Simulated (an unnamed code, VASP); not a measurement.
# BN in two plane-wave programs, part 2 of 2

Aim: how closely do two programs agree when they are given the same cell, functional and k mesh? The cell is taken from a series of runs on this material, whose earlier steps may have relaxed, scaled, displaced or heated it; both programs get it as it stands.

VASP 6.6.1 and the unnamed code.

So far: Starting point; VASP: zone-centre phonons, PBE, pair 1; the unnamed code: zone-centre phonons, PBE, pair 1; Comparison.

**5. VASP: zone-centre phonons, PBE, pair 2**

Level of this step: PBE; plane waves and PAW (B, N) (VASP).

Second derivatives magnify differences that forces hide, and they need a tight electronic threshold. The cell compared in this pair holds 11.62 Å³, against 11.52 Å³ for the pair before.

INCAR

```
SYSTEM = BN
PREC = Accurate
ENCUT = 600
EDIFF = 1E-08
NELM = 120
ISMEAR = 0
SIGMA = 0.01
LREAL = .FALSE.
ALGO = Normal
GGA = PE
NBANDS = 10
LORBIT = 11
LWAVE = .FALSE.
LCHARG = .FALSE.
ISIF = 2
IBRION = 8
LASPH = .TRUE.
GGA_COMPAT = .FALSE.
EFERMI = MIDGAP
KPAR = 2
```

POSCAR

```
BN
1.0
   -0.0269328632      1.7846144067      1.8239253075
    1.7846144067     -0.0269328632      1.8239253075
    1.7576815435      1.7576815435      0.0000000000
B N
1 1
Direct
    0.9996130967      0.9996130967      0.0003869033
    0.2503869033      0.2503869033      0.2496130967
```

KPOINTS

```
Automatic mesh
0
Gamma
12 12 12
0 0 0
```

Potentials, in the order of the species: B and N (PBE family, release 64).

Run with:

```bash
> mpirun -np 2 vasp_std
```

Numbers of over 12 decimals in the logs are rounded to 6 here.

Log:

```text
[... set-up lines as in an earlier step ...]
 entering main loop
       N       E                     dE             d eps       ncg     rms          rms(c)
DAV:   1     0.136958992643E+02    0.13696E+02   -0.55254E+03  5768   0.891E+02
DAV:   2    -0.178481904099E+02   -0.31544E+02   -0.30486E+02  6782   0.196E+02
DAV:   3    -0.184168468302E+02   -0.56866E+00   -0.56770E+00  6606   0.226E+01
DAV:   4    -0.184176323029E+02   -0.78547E-03   -0.78544E-03  6190   0.893E-01
[...]
DAV:  13    -0.174217995100E+02   -0.15076E-07   -0.34614E-08  6348   0.192E-03    0.301E-04
DAV:  14    -0.174217995249E+02   -0.14885E-07   -0.27371E-09  3472   0.479E-04    0.109E-04
DAV:  15    -0.174217995253E+02   -0.42735E-09   -0.15488E-10  3100   0.189E-04
   1 F= -.17421800E+02 E0= -.17421800E+02  d E =0.000000E+00
 Linear response reoptimize wavefunctions to high precision
DAV:   1    -0.174217995253E+02    0.53319E-10   -0.13923E-11  3618   0.372E-05
 Linear response DOF=           4
 Linear response progress:
  Degree of freedom:   1/  4
[...]
RMM:   9    -0.230999532421E+00    0.13267E-06   -0.38473E-09 29478   0.542E-05    0.341E-06
RMM:  10    -0.230999542734E+00   -0.10313E-07   -0.25126E-09 27740   0.129E-05    0.877E-07
RMM:  11    -0.230999546182E+00   -0.34480E-08   -0.30225E-09 26113   0.105E-05    0.264E-07
 first order change of Fermi-energy   0.17301E-03
 force on displaced ion       2 direction 1 : -25.404  -1.864  -0.001
 Linear response progress:
  Degree of freedom:   4/  4
       N       E                     dE             d eps       ncg     rms          rms(c)
RMM:   1    -0.231695501170E+00   -0.23170E+00    0.13608E-01 11611   0.337E+00
RMM:   2    -0.227600284595E+00    0.40952E-02   -0.24290E-03  8546   0.545E-01    0.230E-01
RMM:   3    -0.228733148342E+00   -0.11329E-02   -0.40983E-04  8297   0.165E-01    0.124E-01
RMM:   4    -0.230944072171E+00   -0.22109E-02   -0.39423E-04  8054   0.164E-01    0.250E-02
[...]
RMM:   9    -0.231024245191E+00    0.60418E-07   -0.49389E-09  9466   0.547E-05    0.471E-06
RMM:  10    -0.231024221976E+00    0.23215E-07   -0.46073E-09  9375   0.165E-05    0.146E-06
RMM:  11    -0.231024230565E+00   -0.85897E-08   -0.46468E-09  8463   0.127E-05    0.979E-08
 first order change of Fermi-energy   0.46686E+01
 force on displaced ion       2 direction 3 :  -0.000  -0.000 -24.866
 Linear response finished
```

Parts of OUTCAR (step 5):

```text
  Total        1.0686960      1.0686960      0.0183181      1.0585986      0.0000000      0.0000000
  in kB      147.4136996    147.4136996      2.5267596    146.0208872      0.0000000      0.0000000
  external PRESSURE =      99.1180529 kB  Pullay stress =       0.0000000 kB

 POSITION                                       TOTAL-FORCE (eV/Angst)
 -----------------------------------------------------------------------------------
      1.75768      1.75768      3.64644        -0.000000     -0.000000     -0.007974
      0.87884      0.87884      0.91337         0.000000      0.000000      0.007974
 -----------------------------------------------------------------------------------
    total drift:                               -0.000001     -0.000001     -0.000040

[... 1 part as in an earlier step ...]

[... 1 further part left out ...]
```

**6. The unnamed code: zone-centre phonons, PBE, pair 2**

The same cell, functional and mesh now go to the unnamed code, which takes its cutoff from its data sets.

The cell is taken from a series of runs on this material, whose earlier steps may have relaxed, scaled, displaced or heated it; both programs get it as it stands.

input.yaml

```yaml
crystal:
  lattice:
    - [-0.0269328632, 1.7846144067, 1.8239253075]
    - [1.7846144067, -0.0269328632, 1.8239253075]
    - [1.7576815435, 1.7576815435, 0.0]
  atoms:
    - { symbol: B, position: [-0.0003869033, -0.0003869033, 0.0003869033] }
    - { symbol: "N", position: [0.2503869033, 0.2503869033, 0.2496130967] }
kpoints:
  mp_grid: { grid: [12, 12, 12] }
hamiltonian:
  xc: pbe
  pseudopotentials: { kind: paw, paw: { folder: soft_1 } }
scf:
  occupations: { method: fixed }
output:
  eigenvalues: true
phonons:
  method: dfpt
```

Run with:

```bash
> dft run input.yaml --threads 4 --pin off --max-ram 10240MiB --backend cpu --events-out ev --progress --plain --runs-dir out
```

Log:

```text
[...]
Crystal: 2 atoms, lattice volume = 11.615 Å³
Basis set: ecut = 420 eV, 235 PW (Γ), exchange–correlation on 36×36×36 points (8 copies of the dense FFT grid, shifted against one another)
Bands: 8, of which v1, the nominal top of the filled ones, is band 4 counted from 1 (3 counted from 0)
Symmetry: 4 space group operations
k-points: 476 of 1728 (irreducible under 2 space group operations, time reversal used)
[...]
SCF converged after 8 iterations
Free energy (F): -542.248730 eV
[...]
Internal energy: -542.248730 eV  (E = F + TS)
E sigma→0 (E₀):  -542.248730 eV
Fermi energy:    11.623759 eV
[...]
--- Band table (eV; the first three rows and the last of 476) ---
[...]
ASR residual: 1.278e-4 → 0.000e0 eV/Å²; symmetrization residual: 7.337e-7 eV/Å²
  ASR residual per site (eV/Å²): 2.11e-5 1.28e-4
  Γ frequencies (cm⁻¹): 0.00 0.00 0.00 1019.71 1047.74 1098.13
[...]
```

The job ended after 15 s (4 threads of Intel Xeon at 2.50GHz (Skylake/Cascade Lake), shared host; peak memory 0.43 GiB).

**7. Comparison**

The two programs side by side:

| quantity | unnamed code | VASP | difference |
| --- | --- | --- | --- |
| optical mode 1 (cm⁻¹) | 1019.7 | 1024.3 | -0.45 % |
| optical mode 2 (cm⁻¹) | 1047.7 | 1052.8 | -0.48 % |
| optical mode 3 (cm⁻¹) | 1098.1 | 1102.6 | -0.40 % |

Modes are paired by rising frequency, not by their patterns, so a pair may set unlike modes beside each other; they are those without the splitting of longitudinal modes.

**8. The unnamed code: zone-centre phonons, PBE, pair 3**

Second derivatives magnify differences that forces hide, and they need a tight electronic threshold. The cell compared in this pair holds 11.71 Å³, against 11.62 Å³ for the pair before.

The cell is taken from a series of runs on this material, whose earlier steps may have relaxed, scaled, displaced or heated it; both programs get it as it stands.

input.yaml, the sections that differ from step 6:

```yaml
crystal:
  lattice:
    - [-0.0179750928, 1.7937770646, 1.8199302848]
    - [1.7937770646, -0.0179750928, 1.8199302848]
    - [1.7758019718, 1.7758019718, 0.0]
  atoms:
    - { symbol: B, position: [-0.0002210398, -0.0002210398, 0.0002210398] }
    - { symbol: "N", position: [0.2502210398, 0.2502210398, 0.2497789602] }
# kpoints, hamiltonian, scf, output, phonons: as in step 6
```

Log:

```text
[...]
Crystal: 2 atoms, lattice volume = 11.711 Å³
Basis set: ecut = 420 eV, 251 PW (Γ), exchange–correlation on 36×36×36 points (8 copies of the dense FFT grid, shifted against one another)
Bands: 8, of which v1, the nominal top of the filled ones, is band 4 counted from 1 (3 counted from 0)
Symmetry: 4 space group operations
k-points: 476 of 1728 (irreducible under 2 space group operations, time reversal used)
[...]
SCF converged after 8 iterations
Free energy (F): -542.266497 eV
[...]
Internal energy: -542.266497 eV  (E = F + TS)
E sigma→0 (E₀):  -542.266497 eV
Fermi energy:    11.419504 eV
[...]
--- Band table (eV; the first three rows and the last of 476) ---
[...]
ASR residual: 1.185e-4 → 0.000e0 eV/Å²; symmetrization residual: 5.890e-7 eV/Å²
  ASR residual per site (eV/Å²): 1.60e-5 1.19e-4
  Γ frequencies (cm⁻¹): 0.00 0.00 0.00 1021.14 1039.93 1074.75
[...]
```

It took 16 s on 4 threads of Intel Xeon at 2.50GHz (Skylake/Cascade Lake), shared host; peak memory 0.44 GiB.

**9. VASP: zone-centre phonons, PBE, pair 3**

The same cell, functional and mesh now go to VASP, with its own data sets.

INCAR is that of step 5.

POSCAR

```
BN
1.0
   -0.0179750928      1.7937770646      1.8199302848
    1.7937770646     -0.0179750928      1.8199302848
    1.7758019718      1.7758019718      0.0000000000
B N
1 1
Direct
    0.9997789602      0.9997789602      0.0002210398
    0.2502210398      0.2502210398      0.2497789602
```

KPOINTS is that of step 5.

Run with:

```bash
> mpirun -np 2 vasp_std
```

Log:

```text
[... set-up lines as in an earlier step ...]
 entering main loop
       N       E                     dE             d eps       ncg     rms          rms(c)
DAV:   1     0.149688461381E+02    0.14969E+02   -0.54475E+03  5696   0.891E+02
DAV:   2    -0.178139957095E+02   -0.32783E+02   -0.31642E+02  6724   0.198E+02
DAV:   3    -0.184199511829E+02   -0.60596E+00   -0.60493E+00  6690   0.237E+01
DAV:   4    -0.184208239002E+02   -0.87272E-03   -0.87268E-03  6166   0.937E-01
[...]
DAV:  11    -0.174400838979E+02   -0.49150E-05   -0.83123E-06  6622   0.257E-02    0.926E-03
DAV:  12    -0.174400839656E+02   -0.67743E-07   -0.14937E-06  6254   0.950E-03    0.725E-04
DAV:  13    -0.174400839715E+02   -0.58775E-08   -0.30266E-08  6378   0.181E-03
   1 F= -.17440084E+02 E0= -.17440084E+02  d E =0.000000E+00
 Linear response reoptimize wavefunctions to high precision
DAV:   1    -0.174400839869E+02   -0.15430E-07   -0.24923E-09  6248   0.455E-04
DAV:   2    -0.174400839869E+02    0.68212E-11   -0.14298E-11  3468   0.447E-05
 Linear response DOF=           4
 Linear response progress:
[...]
RMM:   9    -0.230819982295E+00    0.12430E-06   -0.77832E-10 29499   0.565E-05    0.323E-06
RMM:  10    -0.230819994042E+00   -0.11747E-07    0.19692E-10 27906   0.152E-05    0.823E-07
RMM:  11    -0.230819997757E+00   -0.37149E-08    0.91928E-12 26218   0.134E-05    0.201E-07
 first order change of Fermi-energy   0.17860E-03
 force on displaced ion       2 direction 1 : -24.874  -1.262  -0.001
 Linear response progress:
  Degree of freedom:   4/  4
       N       E                     dE             d eps       ncg     rms          rms(c)
RMM:   1    -0.231594862920E+00   -0.23159E+00    0.13423E-01 11613   0.337E+00
RMM:   2    -0.227422097700E+00    0.41728E-02   -0.24177E-03  8537   0.545E-01    0.226E-01
RMM:   3    -0.228560600066E+00   -0.11385E-02   -0.39608E-04  8294   0.162E-01    0.122E-01
RMM:   4    -0.230749968360E+00   -0.21894E-02   -0.38234E-04  8030   0.161E-01    0.248E-02
[...]
RMM:   9    -0.230827587814E+00    0.70019E-07   -0.15691E-09  9471   0.551E-05    0.458E-06
RMM:  10    -0.230827574077E+00    0.13736E-07   -0.12198E-09  9422   0.178E-05    0.145E-06
RMM:  11    -0.230827583227E+00   -0.91497E-08   -0.55545E-10  8500   0.143E-05    0.100E-07
 first order change of Fermi-energy   0.46142E+01
 force on displaced ion       2 direction 3 :   0.000   0.000 -24.500
 Linear response finished
```

Parts of OUTCAR (step 9):

```text
  Total        0.7001552      0.7001552      0.0160772      0.6893616      0.0000000      0.0000000
  in kB       95.7914668     95.7914668      2.1995996     94.3147529      0.0000000      0.0000000
  external PRESSURE =      64.5941777 kB  Pullay stress =       0.0000000 kB

 POSITION                                       TOTAL-FORCE (eV/Angst)
 -----------------------------------------------------------------------------------
      1.77580      1.77580      3.63906         0.000000      0.000000     -0.005257
      0.88790      0.88790      0.91077        -0.000000     -0.000000      0.005257
 -----------------------------------------------------------------------------------
    total drift:                               -0.000000     -0.000000     -0.000028

[... 1 part as in an earlier step ...]

[... 1 further part left out ...]
```

**10. Comparison**

Both answers:

| quantity | unnamed code | VASP | difference |
| --- | --- | --- | --- |
| optical mode 1 (cm⁻¹) | 1021.1 | 1025.9 | -0.46 % |
| optical mode 2 (cm⁻¹) | 1039.9 | 1045.0 | -0.49 % |
| optical mode 3 (cm⁻¹) | 1074.8 | 1079.4 | -0.43 % |

Modes are paired by rising frequency, not by their patterns, so a pair may set unlike modes beside each other; they are those without the splitting of longitudinal modes.

**11. Outcome**

```
r.m.s. difference of the optical zone-centre modes, each program's sorted by frequency (zone-centre phonons, PBE, pair 1) : 4.6 cm⁻¹
r.m.s. difference of the optical zone-centre modes, each program's sorted by frequency (zone-centre phonons, PBE, pair 2) : 4.7 cm⁻¹
r.m.s. difference of the optical zone-centre modes, each program's sorted by frequency (zone-centre phonons, PBE, pair 3) : 4.8 cm⁻¹
```

The r.m.s. difference of the optical zone-centre modes, each program's sorted by frequency is 4.6 cm⁻¹ (zone-centre phonons, PBE, pair 1). How closely two codes agree says nothing of how well the functional describes the real material.

[Lines on the potential files, build, host, timing and source positions are cut from VASP's logs without a mark.]

[Logs are printed without paths, hosts, clocks, repeated set-up lines and the standing remarks that a program may print on its own settings, such as how far it seeks lower states.]

[Hosts, paths, dates, database ids (printed as entryN), source tags and the programs' standing remarks are cut or masked in the printed files.]

[VASP runs that did not converge can be left out without a line of their own.]
